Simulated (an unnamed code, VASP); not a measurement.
## Cross-check of BaCo2As2 between VASP and the unnamed code

One calculation is typed for both programs; each brings its own data sets and cutoff. How far apart do they land? The cell is taken from a series of VASP runs on this material, whose earlier steps may have relaxed, scaled or displaced it; both programs get it as it stands.

Method: plane waves, with VASP 6.6.1 beside it; relaxation of cell and atoms at PBEsol with D3(BJ), in the unnamed code.

**1. The structure**

The structure is tetragonal, space group I4/mmm (No. 139). The conventional cell has a = 3.792 Å, b = 3.792 Å, c = 12.595 Å, α = 90.00°, β = 90.00°, γ = 90.00°. Nearest to Ba lie 8 As at 3.28 Å. Nearest to As lie 4 Co at 2.28 Å and 4 Ba at 3.28 Å. Co has 4 As at 2.28 Å nearest. Farther neighbours are not listed.

Coordinates:

```cif
data_structure
_symmetry_space_group_name_H-M 'P 1'
_symmetry_Int_Tables_number 1
_cell_length_a 6.8447
_cell_length_b 6.8447
_cell_length_c 6.8447
_cell_angle_alpha 147.840
_cell_angle_beta 147.840
_cell_angle_gamma 46.122
_cell_volume 90.54
loop_
_atom_site_label
_atom_site_type_symbol
_atom_site_fract_x
_atom_site_fract_y
_atom_site_fract_z
_atom_site_occupancy
Ba1 Ba 0.00000 0.00000 0.00000 1
As2 As 0.35067 0.35067 0.00000 1
As3 As 0.64933 0.64933 0.00000 1
Co4 Co 0.25000 0.75000 0.50000 1
Co5 Co 0.75000 0.25000 0.50000 1
```

**2. VASP: relaxation of cell and atoms, PBEsol with D3(BJ)**

The relaxed volume is the usual yardstick between codes: its relative difference is about their pressure difference at one cell divided by the bulk modulus.

Lines of VASP's logs that name or quote its potential files are left out.

Contents of INCAR:

```
SYSTEM = BaCo2As2
PREC = Accurate
ENCUT = 450
EDIFF = 1E-06
NELM = 100
ISMEAR = 1
SIGMA = 0.15
LREAL = .FALSE.
ALGO = Normal
GGA = PS
IVDW = 12
NBANDS = 30
ISPIN = 2
MAGMOM = 0 0 0 2 2
LASPH = .TRUE.
LMAXMIX = 4
LORBIT = 11
LWAVE = .FALSE.
LCHARG = .FALSE.
KPAR = 8
IBRION = 2
NSW = 50
ISIF = 3
EDIFFG = -0.006
```

Contents of POSCAR:

```
BaCo2As2
1.0
   -1.8958249491      1.8958249491      6.2977008109
    1.8958249491     -1.8958249491      6.2977008109
    1.8958249491      1.8958249491     -6.2977008109
Ba As Co
1 2 2
Direct
    0.0000000000      0.0000000000      0.0000000000
    0.3506744005      0.3506744005      0.0000000000
    0.6493255995      0.6493255995      0.0000000000
    0.2500000000      0.7500000000      0.5000000000
    0.7500000000      0.2500000000      0.5000000000
```

Contents of KPOINTS:

```
Automatic mesh
0
Gamma
10 10 10
0 0 0
```

Potentials, in the order of the species: Ba_sv, As and Co (PBE family, release 64).

The run is started by

```bash
$ mpirun -np 8 vasp_std
```

Numbers of over 12 decimals in the logs are rounded to 6 here.

Log:

```text
[banner, memory and clock lines left out]
running    8 mpi-ranks, on    1 nodes
 distrk:  each k-point on    1 cores,    8 groups
 distr:  one band on    1 cores,    1 groups

 POSCAR found type information on POSCAR BaAsCo
 POSCAR found :  3 types and       5 ions
|                                                                             |
|           W    W    AA    RRRRR   N    N  II  N    N   GGGG   !!!           |
|           W    W   A  A   R    R  NN   N  II  NN   N  G    G  !!!           |
|           W    W  A    A  R    R  N N  N  II  N N  N  G       !!!           |
|           W WW W  AAAAAA  RRRRR   N  N N  II  N  N N  G  GGG   !            |
|           WW  WW  A    A  R   R   N   NN  II  N   NN  G    G                |
|           W    W  A    A  R    R  N    N  II  N    N   GGGG   !!!           |
|                                                                             |
|     For optimal performance we recommend to set                             |
|       NCORE = 2 up to number-of-cores-per-socket                            |
|     NCORE specifies how many cores store one orbital (NPAR=cpu/NCORE).      |
|     This setting can greatly improve the performance of VASP for DFT.       |
|     The default, NCORE=1 might be grossly inefficient on modern             |
|     multi-core architectures or massively parallel machines. Do your        |
|     Unfortunately you need to use the default for GW and RPA                |
|     calculations (for HF NCORE is supported but not extensively tested      |
|     yet).                                                                   |
|                                                                             |

|                                                                             |
|               ----> ADVICE to this user running VASP <----                  |
|                                                                             |
|     You enforced a specific xc type in the INCAR file but a different       |
|     [... a line on the potential file left out ...]
|     I HOPE YOU KNOW WHAT YOU ARE DOING!                                     |
|                                                                             |

 LDA part: xc-table for (Slater+PW92), standard interpolation
 POSCAR, INCAR and KPOINTS ok, starting setup
 FFT: planning ... GRIDC
 FFT: planning ... GRID_SOFT
 FFT: planning ... GRID
 WAVECAR not read
 entering main loop
       N       E                     dE             d eps       ncg     rms          rms(c)
DAV:   1     0.263277690899E+03    0.26328E+03   -0.14900E+04 12240   0.116E+03
DAV:   2    -0.119532697849E+02   -0.27523E+03   -0.25928E+03 12680   0.282E+02
DAV:   3    -0.338189211398E+02   -0.21866E+02   -0.21151E+02 15084   0.923E+01
DAV:   4    -0.345375908638E+02   -0.71867E+00   -0.71343E+00 17002   0.156E+01
DAV:   5    -0.345562577705E+02   -0.18667E-01   -0.18655E-01 15872   0.232E+00    0.225E+01
DAV:   6    -0.521137357904E+02   -0.17557E+02   -0.10104E+02 15868   0.133E+02    0.418E+01
DAV:   7    -0.312646837975E+02    0.20849E+02   -0.38883E+01 15410   0.955E+01    0.714E+00
DAV:   8    -0.310060966628E+02    0.25859E+00   -0.57585E+00 19150   0.199E+01    0.400E+00
DAV:   9    -0.310074604301E+02   -0.13638E-02   -0.58289E-01 17246   0.635E+00    0.148E+00
DAV:  10    -0.310092181529E+02   -0.17577E-02   -0.63362E-02 17662   0.163E+00    0.805E-01
DAV:  11    -0.310086430442E+02    0.57511E-03   -0.59350E-03 15644   0.566E-01    0.453E-01
DAV:  12    -0.310086499056E+02   -0.68614E-05   -0.13819E-03 16560   0.248E-01    0.223E-01
DAV:  13    -0.310085517328E+02    0.98173E-04   -0.25222E-04 18200   0.156E-01    0.875E-02
DAV:  14    -0.310085564841E+02   -0.47513E-05   -0.34471E-05 17050   0.384E-02    0.587E-02
DAV:  15    -0.310085577438E+02   -0.12597E-05   -0.17314E-05 16658   0.371E-02    0.271E-02
DAV:  16    -0.310085586544E+02   -0.91064E-06   -0.13940E-05 17154   0.288E-02    0.142E-02
DAV:  17    -0.310085629525E+02   -0.42980E-05   -0.82209E-06 13370   0.248E-02    0.113E-02
DAV:  18    -0.310085652063E+02   -0.22539E-05   -0.33595E-06  9004   0.152E-02    0.112E-02
DAV:  19    -0.310085700856E+02   -0.48793E-05   -0.30793E-05 16400   0.468E-02    0.788E-03
DAV:  20    -0.310085721492E+02   -0.20637E-05   -0.15495E-05 14842   0.305E-02    0.466E-03
DAV:  21    -0.310085731688E+02   -0.10195E-05   -0.10622E-05 11778   0.270E-02    0.263E-03
DAV:  22    -0.310085735258E+02   -0.35705E-06   -0.46410E-06  9428   0.170E-02
   1 F= -.33118393E+02 E0= -.33117177E+02  d E =-.331184E+02  mag=     0.1929
[... from here on, the cycles between the ionic steps are left out ...]
   2 F= -.33119012E+02 E0= -.33117741E+02  d E =-.619069E-03  mag=     0.0960
   3 F= -.33119051E+02 E0= -.33117776E+02  d E =-.657980E-03  mag=     0.0967
   4 F= -.33119592E+02 E0= -.33118322E+02  d E =-.541273E-03  mag=    -0.0007
   5 F= -.33119604E+02 E0= -.33118338E+02  d E =-.552575E-03  mag=    -0.0006
   6 F= -.33119634E+02 E0= -.33118369E+02  d E =-.297610E-04  mag=    -0.0004
   7 F= -.33119640E+02 E0= -.33118376E+02  d E =-.362886E-04  mag=    -0.0003
   8 F= -.33119640E+02 E0= -.33118375E+02  d E =-.359056E-04  mag=    -0.0003
   9 F= -.33119664E+02 E0= -.33118397E+02  d E =-.238931E-04  mag=    -0.0002
  10 F= -.33119667E+02 E0= -.33118401E+02  d E =-.277889E-04  mag=    -0.0002
 curvature:  -1.04 expect dE=-0.330E-04 dE for cont linesearch -0.679E-07
 trial: gam=-0.03072 g(F)=  0.160E-04 g(S)=  0.157E-04 ort = 0.344E-05 (trialstep = 0.623E+00)
 search vector abs. value=  0.317E-04
 bond charge predicted
       N       E                     dE             d eps       ncg     rms          rms(c)
DAV:   1    -0.310062433771E+02   -0.61080E-03   -0.72573E-04 13986   0.242E-01    0.588E-02
DAV:   2    -0.310064574454E+02   -0.21407E-03   -0.10801E-03 15940   0.403E-01    0.140E-01
DAV:   3    -0.310062049919E+02    0.25245E-03   -0.62636E-04 15746   0.318E-01    0.133E-02
DAV:   4    -0.310062035401E+02    0.14518E-05   -0.23758E-05 13792   0.231E-02    0.728E-03
DAV:   5    -0.310062028729E+02    0.66719E-06   -0.10453E-06  7934   0.129E-02
  11 F= -.33119679E+02 E0= -.33118413E+02  d E =-.117804E-04  mag=    -0.0001
 trial-energy change:   -0.000012  1 .order   -0.000014   -0.000020   -0.000009
 step:   1.1632(harm=  1.1632)  dis= 0.00077  next Energy=   -33.119686 (dE=-0.184E-04)
 reached required accuracy - stopping structural energy minimisation
```

From OUTCAR (step 2):

```text
ion  position               nearest neighbor table
   1  0.000  0.000  0.000-   3 3.28   3 3.28   3 3.28   2 3.28   3 3.28   2 3.28   2 3.28   2 3.28
                             4 3.68   4 3.68   5 3.68   5 3.68   5 3.68   4 3.68   4 3.68   5 3.68
   2  0.351  0.351  0.000-   4 2.28   5 2.28   4 2.28   5 2.28   1 3.28   1 3.28   1 3.28   1 3.28

  LATTYP: Found a body centered tetragonal cell.
 ALAT       =     3.7916498982
 C/A-ratio  =     3.3218788548

 Subroutine GETGRP returns: Found 16 space group operations
 (whereof 16 operations were pure point group operations)

The static configuration has the point symmetry D_4h.

 Found    102 irreducible k-points:

   k-points           NKPTS =    102   k-points in BZ     NKDIM =    102   number of bands    NBANDS=     30

   dimension x,y,z NGX =    48 NGY =   48 NGZ =   48
   dimension x,y,z NGXF=    96 NGYF=   96 NGZF=   96

   ENCUT  =  450.0 eV  33.07 Ry    5.75 a.u.  11.84 11.84 11.84*2*pi/ulx,y,z

   NELECT =      38.0000    total number of electrons

 k-points in reciprocal lattice and weights: Automatic mesh
   0.00000000  0.00000000  0.00000000       0.001
   0.10000000  0.00000000 -0.00000000       0.008
   0.20000000  0.00000000 -0.00000000       0.008
   0.30000000  0.00000000  0.00000000       0.008
   0.40000000  0.00000000 -0.00000000       0.008
   0.50000000  0.00000000 -0.00000000       0.004
   0.10000000  0.10000000 -0.00000000       0.008
   0.20000000  0.10000000  0.00000000       0.016
   0.30000000  0.10000000 -0.00000000       0.016
[...]
-0.40000000 -0.40000000  0.40000000       0.002
   0.50000000  0.50000000  0.50000000       0.001

 Edisp (eV)   -2.11404

 average (electrostatic) potential at core
       1 -33.0690       2 -47.7745       3 -47.7745       4 -81.6584       5 -81.6584

 E-fermi :   6.6790

 spin component 1
 k-point     1 :       0.0000    0.0000    0.0000
  band No.  band energies     occupation
    ...
     16       5.8392      1.00000
     17       5.9988      1.00000
     18       5.9988      1.00000
     19       6.4639      1.03046
     20       6.6636      0.58663
     21       8.8342     -0.00000
     22       9.1711     -0.00000
     23       9.1711     -0.00000
     24      10.1277      0.00000
     25      10.4376      0.00000
    ...

 k-point     2 :       0.1000    0.0000   -0.0000
  band No.  band energies     occupation
    ...
     15       5.2035      1.00000
     16       5.7844      1.00000
     17       5.8622      1.00000
     18       5.8926      1.00000
     19       6.5852      0.93120
     20       6.7437      0.17006
     21       8.6062     -0.00000
     22       8.8904     -0.00000
     23       8.9601     -0.00000
     24      10.2301      0.00000
    ...

 k-point     3 :       0.2000    0.0000   -0.0000
  band No.  band energies     occupation
    ...
     14       5.0992      1.00000
     15       5.2083      1.00000
     16       5.6223      1.00000
     17       5.6329      1.00000
     18       5.6643      1.00000
     19       6.6804      0.49233
     20       6.8711     -0.03501
     21       8.3014     -0.00000
     22       8.5120     -0.00000
     23       8.8954     -0.00000
    ...

 k-point     4 :       0.3000    0.0000    0.0000
  band No.  band energies     occupation
    ...
     15       5.2764      1.00000
     16       5.3753      1.00000
     17       5.3847      1.00000
     18       5.4653      1.00000
     19       6.4801      1.03408
     20       7.2324     -0.00000
     21       8.0072     -0.00000
     22       8.1310     -0.00000
     23       9.1483     -0.00000
     24      10.3955      0.00000
    ...

 k-point     5 :       0.4000    0.0000   -0.0000
  band No.  band energies     occupation
    ...
     15       5.0457      1.00000
     16       5.1268      1.00000
     17       5.2176      1.00000
     18       5.3339      1.00000
     19       6.6138      0.83212
     20       7.3861     -0.00000
     21       7.6724     -0.00000
     22       8.1733     -0.00000
     23       8.9032     -0.00000
     24      10.2717      0.00000
    ...

 k-point     6 :       0.5000    0.0000   -0.0000
  band No.  band energies     occupation
    ...
     14       4.7171      1.00000
     15       4.9426      1.00000
     16       4.9647      1.00000
     17       5.1978      1.00000
     18       5.2329      1.00000
     19       6.8890     -0.03178
     20       7.3537     -0.00000
     21       7.3850     -0.00000
     22       8.3831     -0.00000
     23       8.7144     -0.00000
    ...

 Edisp (eV)   -2.11348

  Total      -0.00297    -0.00297     0.02966     0.00000     0.00000     0.00000
  in kB      -0.05268    -0.05268     0.52565     0.00000     0.00000     0.00000
  external pressure =        0.14 kB  Pullay stress =        0.00 kB

  energy-cutoff  :      450.00
  volume of cell :       90.41
      direct lattice vectors                 reciprocal lattice vectors
    -1.892584473  1.892584473  6.309994142     0.000000000  0.264189000  0.079239376
     1.892584473 -1.892584473  6.309994142     0.264189000  0.000000000  0.079239376
     1.892584473  1.892584473 -6.309994142     0.264189000  0.264189000  0.000000000

 POSITION                                       TOTAL-FORCE (eV/Angst)
 -----------------------------------------------------------------------------------
      0.00000      0.00000     12.61999        -0.000000     -0.000000      0.000000
      0.00000      0.00000      4.43476        -0.000000     -0.000000      0.003265
      0.00000      0.00000      8.18522         0.000000      0.000000     -0.003265
      1.89258      0.00000      3.15500        -0.000000     -0.000000     -0.000000
      0.00000      1.89258      3.15500        -0.000000     -0.000000      0.000000
 -----------------------------------------------------------------------------------
    total drift:                                0.000000     -0.000000      0.000000

  FREE ENERGIE OF THE ION-ELECTRON SYSTEM (eV)
  ---------------------------------------------------
  free  energy   TOTEN  =       -33.1196792451 eV

  energy  without entropy=      -33.1158792096  energy(sigma->0) =      -33.11841257

 reached required accuracy - stopping structural energy minimisation

 total charge
# of ion       s       p       d       tot
------------------------------------------
    1        2.014   5.570   0.455   8.038
    2        1.217   1.596   0.090   2.903
    3        1.217   1.596   0.090   2.903
    4        0.438   0.535   7.480   8.453
    5        0.438   0.535   7.480   8.453
--------------------------------------------------
tot          5.324   9.832  15.594  30.750

 magnetization (x)
# of ion       s       p       d       tot
------------------------------------------
    1       -0.000   0.000  -0.000  -0.000
    2       -0.000  -0.000   0.000  -0.000
    3       -0.000  -0.000   0.000  -0.000
    4       -0.000  -0.000  -0.000  -0.000
    5       -0.000  -0.000  -0.000  -0.000
--------------------------------------------------
tot         -0.000  -0.000  -0.000  -0.000

[... 6 further parts left out ...]
```

CONTCAR:

```
BaCo2As2
   1.00000000000000
    -1.8925844726747441    1.8925844726747441    6.3099941415111633
     1.8925844726747441   -1.8925844726747441    6.3099941415111633
     1.8925844726747441    1.8925844726747441   -6.3099941415111633
  Ba              As              Co
     1     2     2
Direct
     1.0000000000000000    1.0000000000000000    0.0000000000000000
     0.3514079733675912    0.3514079733675912    0.0000000000000000
     0.6485920266324088    0.6485920266324088    0.0000000000000000
     0.2500000000000000    0.7500000000000000    0.5000000000000000
     0.7500000000000000    0.2500000000000000    0.5000000000000000
```

The moments of VASP's start collapse, so its state is non-magnetic. Harder data sets than Ba_sv exist (the GW ones), and pressures, volumes and forces can shift noticeably with them. The PAW data sets were made with PBE, which is usual practice but a small mismatch for other functionals. The run keeps the 16 symmetry operations of its start, so it cannot find a distortion of lower symmetry.

(Part 1 of 2 ends here.)

[Lines on the potential files, build, host, timing and source positions are cut from VASP's logs without a mark.]

[Logs are printed without paths, hosts, clocks, repeated set-up lines and the standing remarks that a program may print on its own settings, such as how far it seeks lower states.]

[Hosts, paths, dates, database ids (printed as entryN), source tags and the programs' standing remarks are cut or masked in the printed files.]
